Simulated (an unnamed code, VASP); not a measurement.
# Cross-check of Sn between VASP and the unnamed code, part 2 of 2

Wanted: the spread between two codes on one cell, functional and k mesh. Of the first pair: The structure shown is the end of the unnamed-code relaxation below.

VASP 6.6.1 and the unnamed code.

So far. Step 6 (VASP: single point, LDA, pair 2): The run ends at a pressure of -0.75 GPa, with forces up to 2.7e-4 eV/Å.

## Step 8: VASP: zone-centre phonons, LDA

Level of this step: LDA; plane waves and PAW (Sn_d) (VASP).

Second derivatives magnify differences that forces hide, and they need a tight electronic threshold. The cell compared in this pair holds 67.00 Å³, against 68.97 Å³ for the pair before.

The input, INCAR:

```
SYSTEM = Sn
PREC = Accurate
ENCUT = 500
EDIFF = 1E-08
NELM = 120
ISMEAR = 1
SIGMA = 0.2
LREAL = .FALSE.
ALGO = Normal
GGA = CA
NBANDS = 20
LORBIT = 11
LWAVE = .FALSE.
LCHARG = .FALSE.
ISIF = 2
IBRION = 8
LASPH = .TRUE.
GGA_COMPAT = .FALSE.
KPAR = 2
```

The input, POSCAR:

```
Sn
1.0
    0.0000000000      3.2835135314      3.1072605913
    3.2835135314      0.0000000000      3.1072605913
    3.2835135314      3.2835135314      0.0000000000
Sn
2
Direct
    0.5000000000      0.5000000000      0.5000000000
    0.7500000000      0.7500000000      0.7500000000
```

The input, KPOINTS:

```
Automatic mesh
0
Gamma
12 12 12
0 0 0
```

Potentials, in the order of the species: Sn_d (LDA family, release 64).

On the command line:

```console
$ mpirun -np 2 vasp_std
```

Numbers of over 12 decimals in the logs are rounded to 6 here.

The program printed:

```text
[... set-up lines as in an earlier step ...]
 entering main loop
       N       E                     dE             d eps       ncg     rms          rms(c)
DAV:   1     0.221967598932E+03    0.22197E+03   -0.14785E+04  6556   0.201E+03
DAV:   2     0.146971936063E+02   -0.20727E+03   -0.20353E+03  6540   0.441E+02
DAV:   3    -0.829155909393E+01   -0.22989E+02   -0.22840E+02  7492   0.143E+02
DAV:   4    -0.903442984578E+01   -0.74287E+00   -0.74241E+00  7348   0.292E+01
[...]
DAV:  10    -0.892797949753E+01    0.70459E-06   -0.14480E-05  8688   0.420E-02    0.386E-03
DAV:  11    -0.892797981554E+01   -0.31801E-06   -0.12099E-06  7208   0.760E-03    0.179E-03
DAV:  12    -0.892797981120E+01    0.43392E-08   -0.54999E-08  7784   0.241E-03
   1 F= -.89279798E+01 E0= -.89278907E+01  d E =-.267220E-03
 Linear response reoptimize wavefunctions to high precision
DAV:   1    -0.892797981223E+01   -0.10318E-08   -0.50637E-09  6480   0.612E-04
DAV:   2    -0.892797981228E+01   -0.48203E-10   -0.38077E-10  4356   0.207E-04
 Linear response DOF=           2
 Linear response progress:
[...]
RMM:  15    -0.223514242611E+00    0.19328E-07    0.79674E-09 37654   0.481E-05    0.115E-06
RMM:  16    -0.223514252660E+00   -0.10049E-07    0.59472E-09 31130   0.450E-05    0.667E-07
RMM:  17    -0.223514248949E+00    0.37103E-08    0.10780E-09 26221   0.433E-05    0.303E-07
 first order change of Fermi-energy   0.13452E-04
 force on displaced ion       1 direction 1 :  -7.806  -0.000  -0.000
 Linear response progress:
  Degree of freedom:   2/  2
       N       E                     dE             d eps       ncg     rms          rms(c)
RMM:   1    -0.216086587658E+00   -0.21609E+00    0.65399E-01 14041   0.105E+01
RMM:   2    -0.222952188444E+00   -0.68656E-02   -0.20152E-02 19603   0.119E+00    0.690E-02
RMM:   3    -0.223128220235E+00   -0.17603E-03   -0.16674E-03 20574   0.329E-01    0.320E-02
RMM:   4    -0.223042760291E+00    0.85460E-04   -0.11835E-04 20507   0.996E-02    0.108E-02
[...]
RMM:  10    -0.223039750414E+00   -0.23137E-06    0.48874E-09 21981   0.219E-04    0.294E-05
RMM:  11    -0.223039665810E+00    0.84604E-07    0.11268E-08 21542   0.122E-04    0.563E-06
RMM:  12    -0.223039671187E+00   -0.53765E-08   -0.54713E-09 22898   0.774E-05    0.509E-06
 first order change of Fermi-energy   0.29096E-03
 force on displaced ion       1 direction 3 :   0.000   0.000  -7.641
 Linear response finished
```

Parts of OUTCAR (step 8):

```text
  Total        0.0042023      0.0042023      0.6708401      0.0000000     -0.0000000      0.0000000
  in kB        0.1004873      0.1004873     16.0414747      0.0000000     -0.0000000      0.0000000
  external PRESSURE =       5.4141498 kB  Pullay stress =       0.0000000 kB

 POSITION                                       TOTAL-FORCE (eV/Angst)
 -----------------------------------------------------------------------------------
      3.28351      3.28351      3.10726         0.000000      0.000000     -0.000000
      4.92527      4.92527      4.66089        -0.000000     -0.000000      0.000000
 -----------------------------------------------------------------------------------
    total drift:                                0.000000      0.000000      0.000000

[... 2 further parts left out ...]
```

## Step 9: unnamed code: zone-centre phonons, LDA

The same cell, functional (in two slightly different forms), mesh and smearing now go to the unnamed code, which takes its cutoff from its data sets.

The cell is taken from a series of runs on this material, whose earlier steps may have relaxed, scaled, displaced or heated it; both programs get it as it stands.

The input, input.yaml:

```yaml
crystal:
  lattice:
    - [0.0, 3.2835135314, 3.1072605913]
    - [3.2835135314, 0.0, 3.1072605913]
    - [3.2835135314, 3.2835135314, 0.0]
  atoms:
    - { symbol: Sn, position: [0.5, 0.5, 0.5] }
    - { symbol: Sn, position: [0.75, 0.75, 0.75] }
kpoints:
  mp_grid: { grid: [12, 12, 12] }
hamiltonian:
  xc: lda
  pseudopotentials: { kind: paw, paw: { folder: soft_1 }, xc_functional: pbe }
scf:
  occupations: { method: methfessel_paxton, width: 0.2 }
output:
  eigenvalues: true
phonons:
  method: dfpt
```

On the command line:

```console
$ dft run input.yaml --threads 4 --pin off --max-ram 10240MiB --backend cpu --events-out ev --progress --plain --runs-dir out
```

The program printed:

```text
zone centre: on kpoints.mp_grid the ground state, and the responses unless they are solved on pairs of k-points, stand on 280 of the mesh's 1728 k-points, reduced under 4 symmetry operations, with k and −k counted as one. Each operation leaves every solved displacement unchanged or reverses it
[...]
Crystal: 2 atoms, lattice volume = 67.002 Å³
[...]
k mesh reduced under 4 symmetry operations, with k and −k counted as one. Each operation leaves every solved displacement unchanged or reverses it
  ASR residual: 3.434e-5 → 0.000e0 eV/Å²; symmetrization residual: 1.408e-12 eV/Å²
  ASR residual per site (eV/Å²): 3.43e-5 3.43e-5
  Γ frequencies (cm⁻¹): 0.00 0.00 0.00 185.90 188.22 188.22
  non-analytic LO–TO correction: not included (Born effective charges unavailable; polar crystals: no LO–TO splitting at Γ)
[key lines of the parts left out:]
SCF converged after 10 iterations
Free energy (F): -11759.135197 eV
Fermi energy:    7.785980 eV
```

Elapsed: 24 s, on 4 threads of Arm Neoverse V1, shared host; peak memory 1.1 GiB.

## Step 10: Comparison

Compared:

```csv
quantity,unnamed code,VASP,difference
optical mode 1 (cm⁻¹),185.9,187.1,-0.64 %
optical mode 2 to 3 (cm⁻¹),188.2,189.1,-0.47 %
```

Modes are paired by rising frequency, not by their patterns, so a pair may set unlike modes beside each other; they are those without the splitting of longitudinal modes.

## Step 11: Results

| Quantity | Value |
| --- | --- |
| difference in pressure (single point, LDA, pair 1) | -0.013 GPa |
| difference in pressure (single point, LDA, pair 2) | -0.0048 GPa |
| r.m.s. difference of the optical zone-centre modes, each program's sorted by frequency (zone-centre phonons, LDA) | 1.0 cm⁻¹ |
| difference in optical mode 1 (zone-centre phonons, LDA) | -0.6 % |

**Reading.** The difference in pressure is -0.013 GPa (single point, LDA, pair 1), within the 1 GPa picked in this series as the mark of a large difference. Among the rows given in per cent, the largest difference of the zone-centre phonons, LDA pair is in optical mode 1, -0.6 %. 2 further pairs of this series are not shown here. Such differences can come from data sets, numerical settings and the points named under the comparisons, not from the functional's error against experiment.

[Lines on the potential files, build, host, timing and source positions are cut from VASP's logs without a mark.]

[Logs are printed without paths, hosts, clocks, repeated set-up lines and the standing remarks that a program may print on its own settings, such as how far it seeks lower states.]

[Hosts, paths, dates, database ids (printed as entryN), source tags and the programs' standing remarks are cut or masked in the printed files.]

[VASP runs that did not converge can be left out without a line of their own.]
